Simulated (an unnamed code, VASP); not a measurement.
# ZnP2 (P4_32_12) in two plane-wave programs

One calculation is typed for both programs; each brings its own data sets. How far apart do they land? The cell is taken from a series of runs on this material, whose earlier steps may have relaxed, scaled, displaced or heated it; both programs get it as it stands.

Calculated with the unnamed code; plane waves, with VASP 6.6.1 beside it; r2SCAN.

### Step 1. Starting point

The structure is tetragonal, space group P4_32_12 (No. 96). The conventional cell has a = 5.053 Å, b = 5.053 Å, c = 18.415 Å, α = 90.00°, β = 90.00°, γ = 90.00°. Zn has 4 P at 2.35 to 2.40 Å nearest. Nearest to P lie 2 P at 2.17 to 2.21 Å and 2 Zn at 2.37 to 2.38 Å. P has 2 P at 2.17 to 2.21 Å and 2 Zn at 2.35 to 2.40 Å nearest. Farther neighbours are not listed.

### Step 2. VASP: relaxation of cell and atoms, r2SCAN

The relaxed volume is the usual yardstick between codes: in a stiff, nearly cubic crystal its relative difference is about their pressure difference at one cell divided by the bulk modulus.

Lines of VASP's logs that name or quote its potential files are left out.

INCAR reads:

```
SYSTEM = ZnP2
PREC = Accurate
ENCUT = 550
EDIFF = 1E-07
NELM = 120
ISMEAR = -1
SIGMA = 0.01
LREAL = .FALSE.
ALGO = Normal
METAGGA = R2SCAN
LASPH = .TRUE.
NBANDS = 112
LORBIT = 11
LWAVE = .FALSE.
LCHARG = .FALSE.
ISIF = 3
IBRION = 2
NSW = 80
EDIFFG = -0.005
GGA_COMPAT = .FALSE.
NELMIN = 4
EFERMI = MIDGAP
LMIXTAU = .TRUE.
KPAR = 4
```

POSCAR reads:

```
ZnP2
1.0
    5.0527190000      0.0000000000      0.0000000000
    0.0000000000      5.0527190000      0.0000000000
    0.0000000000      0.0000000000     18.4153420000
Zn P
8 16
Direct
    0.3450004839      0.8630397317      0.4491663392
    0.6549997140      0.1369606642      0.9491663392
    0.8630396327      0.3450005829      0.5508336608
    0.3630396327      0.1549998130      0.6991663392
    0.6369605652      0.8450005829      0.1991663392
    0.1549997140      0.3630397317      0.3008336608
    0.8450004839      0.6369606642      0.8008336608
    0.1369605652      0.6549998130      0.0508336609
    0.9905061512      0.0183698124      0.3759608429
    0.0094940467      0.9816305835      0.8759608429
    0.0183697134      0.9905062502      0.6240391571
    0.5183697134      0.5094941457      0.6259608429
    0.4816304845      0.4905062503      0.1259608429
    0.5094940467      0.5183698124      0.3740391571
    0.4905061512      0.4816305835      0.8740391571
    0.9816304845      0.0094941457      0.1240391571
    0.8026881170      0.3192661714      0.0592468972
    0.1807341255      0.3026882160      0.8092468972
    0.8192660724      0.6973121799      0.3092468972
    0.3026881170      0.1807342245      0.1907531028
    0.6973120809      0.8192661714      0.6907531028
    0.1973120809      0.6807342245      0.5592468972
    0.3192660724      0.8026882160      0.9407531028
    0.6807341255      0.1973121799      0.4407531028
```

KPOINTS reads:

```
Automatic mesh
0
Gamma
5 5 2
0 0 0
```

The projector-augmented-wave data sets are Zn and P (PBE family, release 64).

Run with:

```sh
> mpirun -np 4 vasp_std
```

Numbers of over 12 decimals in the logs are rounded to 6 here.

Output:

```text
[banner, memory and clock lines left out]
running    4 mpi-ranks, on    1 nodes
 distrk:  each k-point on    1 cores,    4 groups
 distr:  one band on    1 cores,    1 groups

 POSCAR found type information on POSCAR ZnP
 POSCAR found :  2 types and      24 ions
|                                                                             |
|               ----> ADVICE to this user running VASP <----                  |
|                                                                             |
|     You have a (more or less) 'large supercell' and for larger cells it     |
|     might be more efficient to use real-space projection operators.         |
|     Therefore, try LREAL= Auto in the INCAR file.                           |
|     Mind: For very accurate calculation, you might also keep the            |
|     reciprocal projection scheme (i.e. LREAL=.FALSE.).                      |
|                                                                             |

|                                                                             |
|               ----> ADVICE to this user running VASP <----                  |
|                                                                             |
|     You enforced a specific xc type in the INCAR file but a different       |
|     [... a line on the potential file left out ...]
|     I HOPE YOU KNOW WHAT YOU ARE DOING!                                     |
|                                                                             |

 LDA part: xc-table for (None), standard interpolation
 POSCAR, INCAR and KPOINTS ok, starting setup
 FFT: planning ... GRIDC
 FFT: planning ... GRID_SOFT
 FFT: planning ... GRID
 WAVECAR not read
 entering main loop
       N       E                     dE             d eps       ncg     rms          rms(c)
DAV:   1     0.137926308208E+04    0.13793E+04   -0.78335E+04  2688   0.182E+03
DAV:   2     0.428083260475E+01   -0.13750E+04   -0.13070E+04  2688   0.443E+02
DAV:   3    -0.236388057504E+03   -0.24067E+03   -0.22818E+03  3032   0.170E+02
DAV:   4    -0.251631880185E+03   -0.15244E+02   -0.15051E+02  3176   0.425E+01
DAV:   5    -0.251982229938E+03   -0.35035E+00   -0.34867E+00  3136   0.601E+00    0.246E+01
DAV:   6    -0.241451133808E+03    0.10531E+02   -0.13945E+01  3536   0.487E+01    0.173E+01
DAV:   7    -0.229653397663E+03    0.11798E+02   -0.59827E+00  3440   0.146E+01    0.649E+00
DAV:   8    -0.236389433284E+03   -0.67360E+01   -0.11712E+00  2880   0.449E+00    0.200E+00
DAV:   9    -0.227093926789E+03    0.92955E+01   -0.14276E+00  2872   0.541E+00    0.713E-01
DAV:  10    -0.232446366202E+03   -0.53524E+01   -0.73298E-01  2920   0.425E+00    0.578E-01
DAV:  11    -0.225226181064E+03    0.72202E+01   -0.84817E-01  2808   0.392E+00    0.594E-01
DAV:  12    -0.223463366928E+03    0.17628E+01   -0.18179E-01  2864   0.201E+00    0.346E-01
DAV:  13    -0.223492769885E+03   -0.29403E-01   -0.10345E-02  3056   0.557E-01    0.342E-01
DAV:  14    -0.222413841170E+03    0.10789E+01   -0.98615E-02  2752   0.142E+00    0.226E-01
[...]
DAV:  25    -0.222354966618E+03   -0.46361E+00   -0.63243E-02  2688   0.903E-01    0.231E-01
DAV:  26    -0.222773349479E+03   -0.41838E+00   -0.58925E-02  2688   0.835E-01    0.223E-01
DAV:  27    -0.222815078423E+03   -0.41729E-01   -0.51263E-03  2848   0.292E-01    0.267E-01
DAV:  28    -0.222815058717E+03    0.19706E-04   -0.60596E-04  3488   0.148E-01    0.331E-01
DAV:  29    -0.222833608824E+03   -0.18550E-01   -0.24068E-03  2800   0.314E-01    0.476E-01
DAV:  30    -0.222833412988E+03    0.19584E-03   -0.38620E-04  3128   0.709E-02    0.482E-01
DAV:  31    -0.222849549692E+03   -0.16137E-01   -0.55818E-03  2712   0.274E-01    0.451E-01
DAV:  32    -0.222847749089E+03    0.18006E-02   -0.80421E-04  3280   0.206E-01    0.341E-01
[...]
DAV:   4    -0.222850916633E+03   -0.15642E-05   -0.11592E-05  2952   0.160E-02    0.749E-03
DAV:   5    -0.222850918860E+03   -0.22267E-05   -0.10514E-05  2824   0.129E-02    0.180E-03
DAV:   6    -0.222850920363E+03   -0.15031E-05   -0.31689E-06  2864   0.747E-03    0.130E-03
DAV:   7    -0.222850920754E+03   -0.39056E-06   -0.58162E-07  2408   0.310E-03    0.750E-04
DAV:   8    -0.222850920672E+03    0.81920E-07   -0.11140E-07  1888   0.139E-03
   4 F= -.22285092E+03 E0= -.22285092E+03  d E =-.436413E-03
[... from here on, the cycles between the ionic steps are left out ...]
   5 F= -.22285123E+03 E0= -.22285123E+03  d E =-.743139E-03
   6 F= -.22285116E+03 E0= -.22285116E+03  d E =-.677837E-03
   7 F= -.22285131E+03 E0= -.22285131E+03  d E =-.828522E-03
   8 F= -.22285152E+03 E0= -.22285152E+03  d E =-.203090E-03
   9 F= -.22285153E+03 E0= -.22285153E+03  d E =-.212392E-03
  10 F= -.22285154E+03 E0= -.22285154E+03  d E =-.223981E-03
  11 F= -.22285153E+03 E0= -.22285153E+03  d E =-.221314E-03
 curvature:  -1.15 expect dE=-0.466E-04 dE for cont linesearch -0.740E-08
 trial: gam= 0.20069 g(F)=  0.253E-04 g(S)=  0.153E-04 ort = 0.136E-05 (trialstep = 0.138E+01)
 search vector abs. value=  0.527E-04
 bond charge predicted
       N       E                     dE             d eps       ncg     rms          rms(c)
DAV:   1    -0.222851637107E+03   -0.10297E-03   -0.13144E-02  3376   0.496E-01    0.941E-02
DAV:   2    -0.222851504780E+03    0.13233E-03   -0.94973E-04  3344   0.281E-01    0.347E-02
DAV:   3    -0.222851516076E+03   -0.11296E-04   -0.48735E-05  3056   0.320E-02    0.210E-02
DAV:   4    -0.222851511828E+03    0.42480E-05   -0.21124E-05  2888   0.155E-02    0.522E-03
DAV:   5    -0.222851523522E+03   -0.11695E-04   -0.96810E-06  2800   0.154E-02    0.366E-03
DAV:   6    -0.222851524237E+03   -0.71432E-06   -0.36234E-06  2824   0.836E-03    0.219E-03
DAV:   7    -0.222851528609E+03   -0.43722E-05   -0.19777E-06  2808   0.588E-03    0.688E-04
DAV:   8    -0.222851529512E+03   -0.90289E-06   -0.32922E-07  2248   0.259E-03    0.384E-04
DAV:   9    -0.222851530118E+03   -0.60657E-06   -0.77754E-08  1656   0.136E-03    0.403E-04
DAV:  10    -0.222851530328E+03   -0.20976E-06   -0.36788E-08  1496   0.128E-03    0.227E-04
DAV:  11    -0.222851530608E+03   -0.27992E-06   -0.34241E-08  1464   0.864E-04    0.940E-05
DAV:  12    -0.222851530617E+03   -0.88839E-08   -0.54735E-09  1464   0.294E-04
  12 F= -.22285153E+03 E0= -.22285153E+03  d E =0.347717E-05
 trial-energy change:    0.000003  1 .order   -0.000027   -0.000056    0.000003
 step:   1.3068(harm=  1.3068)  dis= 0.00039  next Energy=  -222.851561 (dE=-0.267E-04)
 reached required accuracy - stopping structural energy minimisation
```

OUTCAR, selected parts (step 2):

```text
ion  position               nearest neighbor table
   1  0.345  0.863  0.449-  22 2.35  14 2.37   9 2.38  24 2.40
   2  0.655  0.137  0.949-  17 2.35  15 2.37  10 2.38  23 2.40
   3  0.863  0.345  0.551-  24 2.35  12 2.37  11 2.38  22 2.40
   4  0.363  0.155  0.699-  18 2.35  11 2.37  12 2.38  21 2.40
   5  0.637  0.845  0.199-  19 2.35  16 2.37  13 2.38  20 2.40
   6  0.155  0.363  0.301-  20 2.35   9 2.37  14 2.38  19 2.40
   7  0.845  0.637  0.801-  21 2.35  10 2.37  15 2.38  18 2.40
   8  0.137  0.655  0.051-  23 2.35  13 2.37  16 2.38  17 2.40
   9  0.991  0.018  0.376-  24 2.17  19 2.21   6 2.37   1 2.38
  10  0.009  0.982  0.876-  23 2.17  18 2.21   7 2.37   2 2.38
  11  0.018  0.991  0.624-  22 2.17  21 2.21   4 2.37   3 2.38
  12  0.518  0.509  0.626-  21 2.17  22 2.21   3 2.37   4 2.38
  13  0.482  0.491  0.126-  20 2.17  17 2.21   8 2.37   5 2.38
  14  0.509  0.518  0.374-  19 2.17  24 2.21   1 2.37   6 2.38
  15  0.491  0.482  0.874-  18 2.17  23 2.21   2 2.37   7 2.38
  16  0.982  0.009  0.124-  17 2.17  20 2.21   5 2.37   8 2.38
  17  0.803  0.319  0.059-  16 2.17  13 2.21   2 2.35   8 2.40
  18  0.181  0.303  0.809-  15 2.17  10 2.21   4 2.35   7 2.40
  19  0.819  0.697  0.309-  14 2.17   9 2.21   5 2.35   6 2.40
  20  0.303  0.181  0.191-  13 2.17  16 2.21   6 2.35   5 2.40
  21  0.697  0.819  0.691-  12 2.17  11 2.21   7 2.35   4 2.40
  22  0.197  0.681  0.559-  11 2.17  12 2.21   1 2.35   3 2.40
  23  0.319  0.803  0.941-  10 2.17  15 2.21   8 2.35   2 2.40
  24  0.681  0.197  0.441-   9 2.17  14 2.21   3 2.35   1 2.40

  LATTYP: Found a simple tetragonal cell.
 ALAT       =     5.0527190000
 C/A-ratio  =     3.6446400443

 Subroutine GETGRP returns: Found  8 space group operations
 (whereof  2 operations were pure point group operations)

The static configuration has the point symmetry C_2 .
 The point group associated with its full space group is D_4 .

 Found     12 irreducible k-points:

   k-points           NKPTS =     12   k-points in BZ     NKDIM =     12   number of bands    NBANDS=    112

   dimension x,y,z NGX =    40 NGY =   40 NGZ =  144
   dimension x,y,z NGXF=    80 NGYF=   80 NGZF=  288

   ENCUT  =  550.0 eV  40.42 Ry    6.36 a.u.   9.66  9.66 35.21*2*pi/ulx,y,z

   NELECT =     176.0000    total number of electrons

 k-points in reciprocal lattice and weights: Automatic mesh
   0.00000000  0.00000000  0.00000000       0.020
   0.20000000  0.00000000  0.00000000       0.080
   0.40000000  0.00000000  0.00000000       0.080
   0.20000000  0.20000000  0.00000000       0.080
   0.40000000  0.20000000  0.00000000       0.160
   0.40000000  0.40000000  0.00000000       0.080
   0.00000000  0.00000000  0.50000000       0.020
   0.20000000  0.00000000  0.50000000       0.080
   0.40000000  0.00000000  0.50000000       0.080
   0.20000000  0.20000000  0.50000000       0.080
   0.40000000  0.20000000  0.50000000       0.160
   0.40000000  0.40000000  0.50000000       0.080

 average (electrostatic) potential at core
       1 -40.6759       2 -40.6759       3 -40.6759       4 -40.6759       5 -40.6759
       6 -40.6759       7 -40.6759       8 -40.6759       9 -87.6551      10 -87.6551
      11 -87.6551      12 -87.6551      13 -87.6551      14 -87.6551      15 -87.6551
      16 -87.6551      17 -87.7598      18 -87.7598      19 -87.7598      20 -87.7598
      21 -87.7598      22 -87.7598      23 -87.7598      24 -87.7598

 E-fermi :   4.3952

 k-point     1 :       0.0000    0.0000    0.0000
  band No.  band energies     occupation
    ...
     84       2.7360      2.00000
     85       2.7360      2.00000
     86       2.8248      2.00000
     87       2.9256      2.00000
     88       3.4491      2.00000
     89       5.2269      0.00000
     90       5.3649      0.00000
     91       5.6595      0.00000
     92       5.6595      0.00000
     93       5.9486      0.00000
    ...

 k-point     2 :       0.2000    0.0000    0.0000
  band No.  band energies     occupation
    ...
     84       2.7303      2.00000
     85       2.8428      2.00000
     86       3.1089      2.00000
     87       3.2051      2.00000
     88       3.2999      2.00000
     89       5.4396      0.00000
     90       5.5178      0.00000
     91       5.7810      0.00000
     92       5.7847      0.00000
     93       6.0797      0.00000
    ...

 k-point     3 :       0.4000    0.0000    0.0000
  band No.  band energies     occupation
    ...
     84       2.7899      2.00000
     85       2.7944      2.00000
     86       3.0626      2.00000
     87       3.2056      2.00000
     88       3.3639      2.00000
     89       5.8121      0.00000
     90       6.1136      0.00000
     91       6.2408      0.00000
     92       6.2820      0.00000
     93       6.5029      0.00000
    ...

  Total       -0.0289527     -0.0289527     -0.0418540      0.0000000     -0.0000000      0.0000000
  in kB       -0.0985429     -0.0985429     -0.1424536      0.0000000     -0.0000000      0.0000000
  external PRESSURE =      -0.1131798 kB  Pullay stress =       0.0000000 kB

  energy-cutoff  :      550.00
  volume of cell :      470.73
      direct lattice vectors                 reciprocal lattice vectors
     5.055368250 -0.000000000 -0.000000000     0.197809527  0.000000000 -0.000000000
    -0.000000000  5.055368250 -0.000000000     0.000000000  0.197809527  0.000000000
     0.000000000 -0.000000000 18.419123931     0.000000000  0.000000000  0.054291399

 POSITION                                       TOTAL-FORCE (eV/Angst)
 -----------------------------------------------------------------------------------
      1.75156      4.36130      8.26978         0.002072     -0.002231      0.001545
      3.30380      0.69407     17.47934        -0.002072      0.002231      0.001545
      4.36130      1.75156     10.14934        -0.002231      0.002072     -0.001545
      1.83362      0.77612     12.87456        -0.002231     -0.002072      0.001545
      3.22175      4.27925      3.66500         0.002231      0.002072      0.001545
      0.77612      1.83362      5.54456        -0.002072     -0.002231     -0.001545
      4.27925      3.22175     14.75412         0.002072      0.002231     -0.001545
      0.69407      3.30381      0.93978         0.002231     -0.002072     -0.001545
      5.00808      0.08946      6.92698         0.000396      0.000020     -0.000777
      0.04729      4.96591     16.13655        -0.000396     -0.000020     -0.000777
      0.08946      5.00808     11.49214         0.000020      0.000396      0.000777
      2.61714      2.57497     11.53176         0.000020     -0.000396     -0.000777
      2.43823      2.48040      2.32220        -0.000020      0.000396     -0.000777
      2.57497      2.61714      6.88736        -0.000396      0.000020      0.000777
      2.48040      2.43823     16.09692         0.000396     -0.000020      0.000777
      4.96591      0.04729      2.28258        -0.000020     -0.000396      0.000777
      4.05704      1.61126      1.08929         0.000995     -0.000795      0.004067
      0.91643      1.52936     14.90363         0.000795      0.000995      0.004067
      4.13894      3.52601      5.69407        -0.000795     -0.000995      0.004067
      1.52936      0.91643      3.51549         0.000995      0.000795     -0.004067
      3.52601      4.13894     12.72505        -0.000995     -0.000795     -0.004067
      0.99833      3.44411     10.29885        -0.000995      0.000795      0.004067
      1.61126      4.05704     17.32983        -0.000795      0.000995     -0.004067
      3.44411      0.99833      8.12027         0.000795     -0.000995     -0.004067
 -----------------------------------------------------------------------------------
    total drift:                               -0.000003     -0.000005      0.000103

  FREE ENERGIE OF THE ION-ELECTRON SYSTEM (eV)
  ---------------------------------------------------
  free  energy   TOTEN  =      -222.8515306168 eV

  energy  without entropy=     -222.8515306168  energy(sigma->0) =     -222.85153062

 reached required accuracy - stopping structural energy minimisation

 total charge
# of ion       s       p       d       tot
------------------------------------------
    1        0.574   0.554   9.757  10.884
    2        0.574   0.554   9.757  10.884
    3        0.574   0.554   9.757  10.884
    4        0.574   0.554   9.757  10.884
    5        0.574   0.554   9.757  10.884
    6        0.574   0.554   9.757  10.884
    7        0.574   0.554   9.757  10.884
    8        0.574   0.554   9.757  10.884
    9        1.020   1.495   0.000   2.516
   10        1.020   1.495   0.000   2.516
   11        1.020   1.495   0.000   2.516
   12        1.020   1.495   0.000   2.516
   13        1.020   1.495   0.000   2.516
   14        1.020   1.495   0.000   2.516
   15        1.020   1.495   0.000   2.516
   16        1.020   1.495   0.000   2.516
   17        1.018   1.487   0.000   2.506
   18        1.018   1.487   0.000   2.506
   19        1.018   1.487   0.000   2.506
   20        1.018   1.487   0.000   2.506
   21        1.018   1.487   0.000   2.506
   22        1.018   1.487   0.000   2.506
   23        1.018   1.487   0.000   2.506
   24        1.018   1.487   0.000   2.506
--------------------------------------------------
tot         20.898  28.296  78.053 127.247

[... 3 further parts left out ...]
```

CONTCAR:

```
ZnP2
   1.00000000000000
     5.0553682495800860   -0.0000000000000000   -0.0000000000000000
    -0.0000000000000000    5.0553682495800860   -0.0000000000000000
     0.0000000000000000   -0.0000000000000000   18.4191239305538161
  Zn              P
     8    16
Direct
     0.3464761087985679    0.8627067189741316    0.4489779677163163
     0.6535240891014326    0.1372936769258638    0.9489779677163163
     0.8627066199741341    0.3464762077985655    0.5510220322836837
     0.3627066199741341    0.1535241881014371    0.6989779677163163
     0.6372935779258663    0.8464762077985654    0.1989779677163162
     0.1535240891014325    0.3627067189741316    0.3010220322836837
     0.8464761087985678    0.6372936769258638    0.8010220322836837
     0.1372935779258663    0.6535241881014372    0.0510220323836785
     0.9906458579452982    0.0176955848472354    0.3760756408171614
     0.0093543399547024    0.9823048110527670    0.8760756408171614
     0.0176954858472308    0.9906459569452958    0.6239243591828386
     0.5176954858472309    0.5093544389547068    0.6260756408171614
     0.4823047120527696    0.4906459570452973    0.1260756408171615
     0.5093543399547021    0.5176955848472355    0.3739243591828386
     0.4906458579452980    0.4823048110527671    0.8739243591828386
     0.9823047120527695    0.0093544389547070    0.1239243591828385
     0.8025212577013453    0.3187218186117095    0.0591390899071182
     0.1812784782882957    0.3025213567013428    0.8091390899071180
     0.8187217196117046    0.6974790391986597    0.3091390899071183
     0.3025212577013452    0.1812785772882932    0.1908609100928818
     0.6974789401986551    0.8187218186117092    0.6908609100928820
     0.1974789401986552    0.6812785772882933    0.5591390899071180
     0.3187217196117048    0.8025213567013428    0.9408609100928820
     0.6812784782882958    0.1974790391986598    0.4408609100928817
```

The run keeps the 8 symmetry operations of its start, so it cannot find a distortion of lower symmetry.

(Part 1 of 2 ends here.)

[Lines on the potential files, build, host, timing and source positions are cut from VASP's logs without a mark.]

[Logs are printed without paths, hosts, clocks, repeated set-up lines and the standing remarks that a program may print on its own settings, such as how far it seeks lower states.]

[Hosts, paths, dates, database ids (printed as entryN), source tags and the programs' standing remarks are cut or masked in the printed files.]

[VASP runs that did not converge can be left out without a line of their own.]
